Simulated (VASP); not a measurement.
# HfSc (P-6m2) in VASP: further runs

HfSc is run at these levels: r2SCAN; tasks: single point.

Everything below comes from runs of VASP 6.6.1. Logs are shortened: lines on timing, memory, paths and dates and some standing lists are left out, and cuts for length are marked.

## (1) The cell of the first run

Symmetry: P-6m2, No. 187, hexagonal system. The conventional cell has a = 3.240 Å, b = 3.240 Å, c = 5.104 Å, α = 90.00°, β = 90.00°, γ = 120.00°. Hf (site symmetry -6m2) has 6 Sc at 3.16 Å and 6 Hf at 3.24 Å within 4.2 Å. Within 4.2 Å of Sc (site symmetry -6m2) lie 6 Hf at 3.16 Å and 6 Sc at 3.24 Å.

## (2) Single point, r2SCAN

File POSCAR:

```
HfSc
1.0
    3.2401204000      0.0000000000      0.0000000000
   -1.6200602000      2.8060265777      0.0000000000
    0.0000000000      0.0000000000      5.1041293100
Hf Sc
1 1
Direct
    0.6666666700      0.3333333300      0.5000000000
    0.3333333300      0.6666666700      0.0000000000
```

File INCAR.step1:

```
  ALGO = Normal
  EDIFF = 1E-5
  ENCUT = 550
  GGA = PE
  GGA_COMPAT = F
  ISMEAR = 0
  LASPH = T
  LCHARG = F
  LREAL = F
  LWAVE = T
  NBANDS = 18
  NELM = 120
  PREC = Accurate
  SIGMA = 0.1
```

File INCAR.step2:

```
  ALGO = Normal
  EDIFF = 1E-6
  ENCUT = 550
  GGA_COMPAT = F
  ISIF = 2
  ISMEAR = 0
  ISTART = 1
  LASPH = T
  LCHARG = F
  LMIXTAU = T
  LREAL = F
  LWAVE = F
  METAGGA = R2SCAN
  NBANDS = 18
  NELM = 120
  PREC = Accurate
  SIGMA = 0.1
```

File KPOINTS:

```
k-points
0
Gamma
  6 6 4
```

Potentials or basis: VASP PAW PBE potentials, release 64 (Hf_pv, Sc_sv).

Command:

```console
$ cat potpaw_PBE.64/Hf_pv/POTCAR potpaw_PBE.64/Sc_sv/POTCAR > POTCAR
$ cp INCAR.step1 INCAR
$ mpirun -np 1 vasp_std > vasp.out
$ cp INCAR.step2 INCAR
$ mpirun -np 1 vasp_std > vasp.out
```

OUTCAR:

```text
EDIFF = 1E-6
   ENCUT = 550
   ISIF = 2
   ISMEAR = 0
   ISTART = 1
   LASPH = T
   LREAL = F
   METAGGA = R2SCAN
   NELM = 120
   PREC = Accurate

 ion  position               nearest neighbor table
   1  0.667  0.333  0.500-   2 3.16   2 3.16   2 3.16   2 3.16   2 3.16   2 3.16
   2  0.333  0.667  0.000-   1 3.16   1 3.16   1 3.16   1 3.16   1 3.16   1 3.16

  LATTYP: Found a hexagonal cell.
 ALAT       =     3.2401204000
 C/A-ratio  =     1.5752900139

  Lattice vectors:

 A1 = (   3.2401204000,   0.0000000000,   0.0000000000)
 A2 = (  -1.6200602000,   2.8060265777,   0.0000000000)
 A3 = (   0.0000000000,   0.0000000000,   5.1041293100)

Analysis of symmetry for initial positions (statically):
=====================================================================
 Subroutine PRICEL returns:
 Original cell was already a primitive cell.

 Routine SETGRP: Setting up the symmetry group for a
 hexagonal supercell.

 Subroutine GETGRP returns: Found 12 space group operations
 (whereof 12 operations were pure point group operations)
 out of a pool of 24 trial point group operations.

The static configuration has the point symmetry D_3h.

Analysis of symmetry for dynamics (positions and initial velocities):
=====================================================================
 Subroutine PRICEL returns:
 Original cell was already a primitive cell.

 Routine SETGRP: Setting up the symmetry group for a
 hexagonal supercell.

 Subroutine GETGRP returns: Found 12 space group operations
 (whereof 12 operations were pure point group operations)
 out of a pool of 24 trial point group operations.

The dynamic configuration has the point symmetry D_3h.

 Subroutine INISYM returns: Found 12 space group operations
 (whereof 12 operations are pure point group operations),
 and found     1 'primitive' translations

----------------------------------------------------------------------------------------

                                     Primitive cell

  volume of cell :      46.4060

  direct lattice vectors                    reciprocal lattice vectors
     3.240120400  0.000000000  0.000000000     0.308630506  0.178187906  0.000000000
    -1.620060200  2.806026578  0.000000000     0.000000000  0.356375812  0.000000000
     0.000000000  0.000000000  5.104129310     0.000000000  0.000000000  0.195919801

  length of vectors
     3.240120400  3.240120400  5.104129310     0.356375812  0.356375812  0.195919801

  position of ions in fractional coordinates (direct lattice)
     0.666666670  0.333333330  0.500000000
     0.333333330  0.666666670  0.000000000

  ion indices of the primitive-cell ions
   primitive index   ion index
                 1           1
                 2           2

----------------------------------------------------------------------------------------

 KPOINTS: k-points

Automatic generation of k-mesh.
 Grid dimensions read from file:
 generate k-points for:    6    6    4

 Generating k-lattice:

  Cartesian coordinates                     Fractional coordinates (reciprocal lattice)
     0.051438418  0.029697984  0.000000000     0.166666667  0.000000000  0.000000000
     0.000000000  0.059395969  0.000000000     0.000000000  0.166666667  0.000000000
     0.000000000  0.000000000  0.048979950     0.000000000  0.000000000  0.250000000

  Length of vectors
     0.059395969  0.059395969  0.048979950

  Shift w.r.t. Gamma in fractional coordinates (k-lattice)
     0.000000000  0.000000000  0.000000000

 Subroutine IBZKPT returns following result:
 ===========================================

 Found     21 irreducible k-points:

 Following reciprocal coordinates:
            Coordinates               Weight
  0.000000  0.000000  0.000000      1.000000
  0.166667  0.000000  0.000000      6.000000
  0.333333  0.000000  0.000000      6.000000
  0.500000 -0.000000  0.000000      3.000000
  0.166667  0.166667  0.000000      6.000000
  0.333333  0.166667  0.000000     12.000000
[... 13 lines left out ...]
  0.333333  0.166667  0.500000     12.000000
  0.333333  0.333333  0.500000      2.000000
   k-points           NKPTS =     21   k-points in BZ     NKDIM =     21   number of bands    NBANDS=     18
   number of dos      NEDOS =    301   number of ions     NIONS =      2
   total plane-waves  NPLWV =  31360
   dimension x,y,z NGX =    28 NGY =   28 NGZ =   40
   dimension x,y,z NGXF=    56 NGYF=   56 NGZF=   80
   ions per type =               1   1
   NGX,Y,Z   is equivalent  to a cutoff of  14.37, 14.37, 13.03 a.u.
   NGXF,Y,Z  is equivalent  to a cutoff of  28.73, 28.73, 26.06 a.u.
 SYSTEM =  unknown system
   PREC   = accura    normal or accurate (medium, high low for compatibility)
   ISTART =      1    job   : 0-new  1-cont  2-samecut
   ICHARG =      0    charge: 1-file 2-atom 10-const
   ISPIN  =      1    spin polarized calculation?
   LNONCOLLINEAR =      F non collinear calculations
   LSORBIT =      F    spin-orbit coupling
   LASPH  =      T    aspherical Exc in radial PAW
   ENCUT  =  550.0 eV  40.42 Ry    6.36 a.u.   6.20  6.20  9.76*2*pi/ulx,y,z
   NELM   =    120;   NELMIN=  2; NELMDL=  0     # of ELM steps
   EDIFF  = 0.1E-05   stopping-criterion for ELM
   LREAL  =      F    real-space projection
   EDIFFG = 0.1E-04   stopping-criterion for IOM
   NSW    =      0    number of steps for IOM
   IBRION =     -1    ionic relax: 0-MD 1-quasi-New 2-CG
   NFREE  =      0    steps in history (QN), initial steepest desc. (CG)
   ISIF   =      2    stress and relaxation
   ISYM   =      2    0-nonsym 1-usesym 2-fastsym
   POTIM  = 0.5000    time-step for ionic-motion
   TEBEG  =    0.0;   TEEND  =   0.0 temperature during run
   PSTRESS=    0.0 pullay stress
   NELECT =      21.0000    total number of electrons
   NUPDOWN=      -1.0000    fix difference up-down
   EMIN   =  10.00;   EMAX   =-10.00  energy-range for DOS
   EFERMI =   0.00;   METHOD = LEGACY
   ISMEAR =     0;   SIGMA  =   0.10  broadening in eV -4-tet -1-fermi 0-gaus
   EFERMI_NEDOS =   21; number of points for ismear=-14 and -15
   IALGO  =     38    algorithm
   IMIX   =      4    mixing-type and parameters
     AMIX     =   0.40;   BMIX     =  1.00
     AMIX_MAG =   1.60;   BMIX_MAG =  1.00
  volume/ion in A,a.u.               =      23.20       156.58
  Fermi-wavevector in a.u.,A,eV,Ry     =   1.256868  2.375136 21.493363  1.579718
  Thomas-Fermi vector in A             =   2.390555
   LORBIT       =      0    0 simple, 1 ext, 2 COOP (PROOUT), +10 PAW based schemes
   METAGGA = R2SCAN    functional components
   LHFCALC =     F    Hartree Fock is set to
   AEXX    =    0.0000 exact exchange contribution
   IVDW    =     0    specifies the selected vdW correction
   LEPSILON=     F    determine dielectric tensor
   LRPA    =     F    only Hartree local field effects (RPA)
 non-spin polarized calculation
 Gauss-broadening in eV      SIGMA  =   0.10
  energy-cutoff  :      550.00
  volume of cell :       46.41
 maximum number of plane-waves:      1387
 NGX is ok and might be reduce to    28
   NGX = 13   NGY = 13   NGZ = 19

 number of electron      21.0000002 magnetization

 Free energy of the ion-electron system (eV)
  ---------------------------------------------------
  ext. energy  EPLUGINS =         0.00000000
  ---------------------------------------------------
  free energy    TOTEN  =       -56.46348227 eV

  energy without entropy =      -56.44690164  energy(sigma->0) =      -56.45519195

 E-fermi :   4.1535     XC(G=0): -11.4302

 val. band max:        4.1523464497   @ k =   0.3333   0.0000   0.2500
 cond. band min:       4.2269726418   @ k =   0.3333   0.0000   0.5000
 fundamental gap:      0.0746261921
 Fermi energy:         4.1535350868

 k-point     1 :       0.0000    0.0000    0.0000
  band No.  band energies     occupation
      1     -47.0927      2.00000
      2     -27.5519      2.00000
      3     -27.1130      2.00000
      4     -27.1130      2.00000
      5     -24.7251      2.00000
      6     -24.5903      2.00000
[... 10 lines left out ...]
     17       7.0708      0.00000
     18       9.2286      0.00000

 k-point     2 :       0.1667    0.0000    0.0000
  band No.  band energies     occupation
      1     -47.0813      2.00000
      2     -27.5263      2.00000
      3     -27.2422      2.00000
      4     -27.1433      2.00000
      5     -24.7217      2.00000
      6     -24.6782      2.00000
[... 10 lines left out ...]
     17       7.1937      0.00000
     18       9.4588      0.00000

 k-point     3 :       0.3333    0.0000    0.0000
  band No.  band energies     occupation
      1     -47.0583      2.00000
      2     -27.4927      2.00000
      3     -27.4746      2.00000
      4     -27.2033      2.00000
      5     -24.8500      2.00000
      6     -24.7149      2.00000
[... 10 lines left out ...]
     17       8.9827      0.00000
     18       9.6959      0.00000

 k-point     4 :       0.5000   -0.0000    0.0000
  band No.  band energies     occupation
      1     -47.0468      2.00000
      2     -27.6142      2.00000
      3     -27.4485      2.00000
      4     -27.2330      2.00000
      5     -24.9340      2.00000
      6     -24.7115      2.00000
[... 10 lines left out ...]
     17       9.7588      0.00000
     18      10.6741      0.00000

 k-point     5 :       0.1667    0.1667    0.0000
  band No.  band energies     occupation
      1     -47.0641      2.00000
      2     -27.4876      2.00000
      3     -27.4071      2.00000
      4     -27.2133      2.00000
      5     -24.7909      2.00000
      6     -24.7165      2.00000
[... 10 lines left out ...]
     17       8.6394      0.00000
     18       9.4662      0.00000

 k-point     6 :       0.3333    0.1667    0.0000
  band No.  band energies     occupation
      1     -47.0468      2.00000
      2     -27.5514      2.00000
      3     -27.4486      2.00000
      4     -27.2996      2.00000
      5     -24.8898      2.00000
      6     -24.7134      2.00000
[... 10 lines left out ...]
     17       9.4300      0.00000
     18      10.4019      0.00000

 k-point     7 :       0.3333    0.3333    0.0000
  band No.  band energies     occupation
      1     -47.0411      2.00000
      2     -27.4662      2.00000
      3     -27.4639      2.00000
      4     -27.4357      2.00000
      5     -24.8348      2.00000
      6     -24.8213      2.00000
[... 10 lines left out ...]
     17       9.2182      0.00000
     18      10.2561      0.00000

 k-point     8 :       0.0000    0.0000    0.2500
  band No.  band energies     occupation
      1     -47.0929      2.00000
      2     -27.5361      2.00000
      3     -27.1126      2.00000
      4     -27.1126      2.00000
      5     -24.7497      2.00000
      6     -24.5908      2.00000
[... 10 lines left out ...]
     17       7.6424      0.00000
     18       9.2836      0.00000
[... 166 lines left out ...]
     17       8.3989      0.00000
     18       8.8745      0.00000

 k-point    17 :       0.3333    0.0000    0.5000
  band No.  band energies     occupation
      1     -47.0584      2.00000
      2     -27.5001      2.00000
      3     -27.4733      2.00000
      4     -27.2016      2.00000
      5     -24.8383      2.00000
      6     -24.7193      2.00000
[... 10 lines left out ...]
     17       8.9797      0.00000
     18       9.0740      0.00000

 k-point    18 :       0.5000   -0.0000    0.5000
  band No.  band energies     occupation
      1     -47.0468      2.00000
      2     -27.6233      2.00000
      3     -27.4577      2.00000
      4     -27.2310      2.00000
      5     -24.9182      2.00000
      6     -24.7021      2.00000
[... 10 lines left out ...]
     17       9.1837      0.00000
     18       9.7197      0.00000

 k-point    19 :       0.1667    0.1667    0.5000
  band No.  band energies     occupation
      1     -47.0642      2.00000
      2     -27.4810      2.00000
      3     -27.4130      2.00000
      4     -27.2124      2.00000
      5     -24.7823      2.00000
      6     -24.7280      2.00000
[... 10 lines left out ...]
     17       8.6000      0.00000
     18       9.2111      0.00000

 k-point    20 :       0.3333    0.1667    0.5000
  band No.  band energies     occupation
      1     -47.0468      2.00000
      2     -27.5590      2.00000
      3     -27.4573      2.00000
      4     -27.2994      2.00000
      5     -24.8774      2.00000
      6     -24.7139      2.00000
[... 10 lines left out ...]
     17       9.3147      0.00000
     18       9.4848      0.00000

 k-point    21 :       0.3333    0.3333    0.5000
  band No.  band energies     occupation
      1     -47.0410      2.00000
      2     -27.4780      2.00000
      3     -27.4606      2.00000
      4     -27.4491      2.00000
      5     -24.8270      2.00000
      6     -24.8163      2.00000
[... 10 lines left out ...]
     17       9.2561      0.00000
     18      10.8208      0.00000

------------------------ aborting loop because EDIFF is reached ----------------------------------------

  FORCE on cell =-STRESS in cart. coord.  units (eV):
  Direction    XX          YY          ZZ          XY          YZ          ZX
  --------------------------------------------------------------------------------------
  -------------------------------------------------------------------------------------
  Total       -0.0651656     -0.0651656     -0.0018327      0.0000000      0.0000000      0.0000000
  in kB       -2.2498552     -2.2498552     -0.0632726      0.0000000      0.0000000      0.0000000
  external PRESSURE =      -1.5209944 kB  Pullay stress =       0.0000000 kB

 VOLUME and BASIS-vectors are now :
 -----------------------------------------------------------------------------
  energy-cutoff  :      550.00
  volume of cell :       46.41
      direct lattice vectors                 reciprocal lattice vectors
     3.240120400  0.000000000  0.000000000     0.308630506  0.178187906  0.000000000
    -1.620060200  2.806026578  0.000000000     0.000000000  0.356375812  0.000000000
     0.000000000  0.000000000  5.104129310     0.000000000  0.000000000  0.195919801

 POSITION                                       TOTAL-FORCE (eV/Angst)
 -----------------------------------------------------------------------------------
      1.62006      0.93534      2.55206        -0.000000      0.000000      0.000000
     -0.00000      1.87068      0.00000         0.000000      0.000000      0.000000
 -----------------------------------------------------------------------------------
    total drift:                                0.000013     -0.000008     -0.000000

  FREE ENERGIE OF THE ION-ELECTRON SYSTEM (eV)
  ---------------------------------------------------
  free  energy   TOTEN  =       -56.4634822661 eV

  energy  without entropy=      -56.4469016427  energy(sigma->0) =      -56.45519195
```

Run time: 1.9 min. Hardware: 1 thread of Intel Xeon 8481C, shared host; peak memory 0.18 GiB.

What came out:

```
Free energy            : -56.4635 eV
Pressure               : -0.2 GPa
Band gap on the k mesh : zero (an odd number of electrons rules out a gap without spin polarisation)
```

Caveat: the k points lie up to 0.37 Å⁻¹ apart, too coarse for converged energies and pressures of a metal; the PAW data sets were made with another functional, which shifts forces and pressure a little; spin-orbit coupling is left out, which moves the levels of the heavy elements.

## (3) Single point, r2SCAN (biaxial strain in the a-b plane: +2.0 %)

File POSCAR:

```
HfSc
1.0
    3.3073033755      0.0000000000      0.0000000000
   -1.6536516878      2.8642087412      0.0000000000
    0.0000000000      0.0000000000      5.0338433594
Hf Sc
1 1
Direct
    0.6666666667      0.3333333333      0.5000000000
    0.3333333333      0.6666666667      0.0000000000
```

File INCAR.step1:

```
SYSTEM = HfSc
  ALGO = Normal
  EDIFF = 1E-4
  ENCUT = 520
  GGA = PE
  ISMEAR = 0
  LASPH = .TRUE.
  LCHARG = .FALSE.
  LREAL = .FALSE.
  LWAVE = .TRUE.
  NBANDS = 18
  NELM = 60
  PREC = Accurate
  SIGMA = 0.1
```

File INCAR.step2:

```
SYSTEM = HfSc
  ALGO = Normal
  EDIFF = 1E-6
  ENCUT = 520
  ISIF = 2
  ISMEAR = 0
  ISTART = 1
  LASPH = .TRUE.
  LCHARG = .FALSE.
  LMIXTAU = .TRUE.
  LREAL = .FALSE.
  LWAVE = .FALSE.
  METAGGA = R2SCAN
  NBANDS = 18
  NELM = 60
  PREC = Accurate
  SIGMA = 0.1
```

File KPOINTS:

```
k-points
0
G
  15 15 8
  0 0 0
```

Potentials or basis: VASP PAW PBE potentials, release 64 (Hf_pv, Sc_sv).

Command:

```console
$ cat potpaw_PBE.64/Hf_pv/POTCAR potpaw_PBE.64/Sc_sv/POTCAR > POTCAR
$ cp INCAR.step1 INCAR
$ mpirun -np 1 vasp_std > vasp.out
$ cp INCAR.step2 INCAR
$ mpirun -np 1 vasp_std > vasp.out
```

It took 13 min on 1 thread of Oxide Virtual Turin-like, shared host; peak memory 0.24 GiB.

Results (log left out):

```
Free energy            : -56.4445 eV
Pressure               : -2.3 GPa
Band gap on the k mesh : zero (an odd number of electrons rules out a gap without spin polarisation)
```

Stress tensor (GPa, compression positive):
```
-3.46  0.00  0.00
 0.00 -3.46  0.00
 0.00  0.00  0.13
```

Levels at points of the mesh, in eV from the Fermi level:
```tsv
k point	band 9	band 10	band 11	band 12	band 13	band 14
(0.00, 0.00, 0.00)	-2.46	0.78	1.68	1.68	2.27	2.41
(0.00, 0.00, 0.50)	-3.80	0.63	1.24	1.44	1.44	1.68
```

Caveat: the cell differs from its parent crystal (biaxial strain in the a-b plane: +2.0 %); the PAW data sets were made with another functional, which shifts forces and pressure a little; spin-orbit coupling is left out, which moves the levels of the heavy elements.

## (4) Single point, r2SCAN (biaxial strain in the a-b plane: +2.0 %, then relaxed in part)

Changes to POSCAR since step 3:

```diff
@@ -4,3 +4,3 @@
    -1.6536516878      2.8642087412      0.0000000000
-    0.0000000000      0.0000000000      5.0338433594
+    0.0000000000      0.0000000000      5.0395979446
 Hf Sc
```

File INCAR.step1:

```
  PREC = Accurate
  ENCUT = 520
  ISMEAR = 0
  SIGMA = 0.1
  LREAL = False
  LASPH = True
  NELM = 80
  NBANDS = 18
  GGA = PE
  ALGO = Normal
  EDIFF = 1E-4
  LWAVE = True
  LCHARG = False
```

File INCAR.step2:

```
  PREC = Accurate
  ENCUT = 520
  EDIFF = 1E-6
  ISMEAR = 0
  SIGMA = 0.1
  LREAL = False
  LASPH = True
  NELM = 80
  ALGO = Normal
  ISIF = 2
  LWAVE = False
  LCHARG = False
  METAGGA = R2SCAN
  LMIXTAU = True
  NBANDS = 18
  ISTART = 1
```

File KPOINTS:

```
regular mesh
0
Gamma
  15 15 8
```

Command:

```console
$ cat potpaw_PBE.64/Hf_pv/POTCAR potpaw_PBE.64/Sc_sv/POTCAR > POTCAR
$ cp INCAR.step1 INCAR
$ mpirun -np 1 vasp_std > vasp.out
$ cp INCAR.step2 INCAR
$ mpirun -np 1 vasp_std > vasp.out
```

Wall time 12 min (1 thread of Oxide Virtual Turin-like, shared host); peak memory 0.25 GiB.

It converged, with:

```yaml
Free_energy: -56.4445 eV
Pressure: -2.3 GPa
Band_gap_on_the_k_mesh: zero (an odd number of electrons rules out a gap without spin polarisation)
```

Stress tensor (GPa, compression positive):
```
-3.48  0.00  0.00
 0.00 -3.48  0.00
 0.00  0.00 -0.02
```

Levels at points of the mesh, in eV from the Fermi level:
| k point | band 7 | band 8 | band 9 | band 10 | band 11 | band 12 | band 13 | band 14 | band 15 | band 16 |
| --- | --- | --- | --- | --- | --- | --- | --- | --- | --- | --- |
| (0.00, 0.00, 0.00) | -28.81 | -6.48 | -2.46 | 0.77 | 1.68 | 1.68 | 2.26 | 2.41 | 2.41 | 2.67 |
| (0.00, 0.00, 0.50) | -28.81 | -5.20 | -3.80 | 0.63 | 1.24 | 1.44 | 1.44 | 1.68 | 1.68 | 4.07 |

Caveat: the cell differs from its parent crystal (biaxial strain in the a-b plane: +2.0 %, then relaxed in part); the PAW data sets were made with another functional, which shifts forces and pressure a little; spin-orbit coupling is left out, which moves the levels of the heavy elements.

(Part 1 of 2 ends here.)

The gap in the log of VASP goes by the Fermi energy; the results here count the filled bands.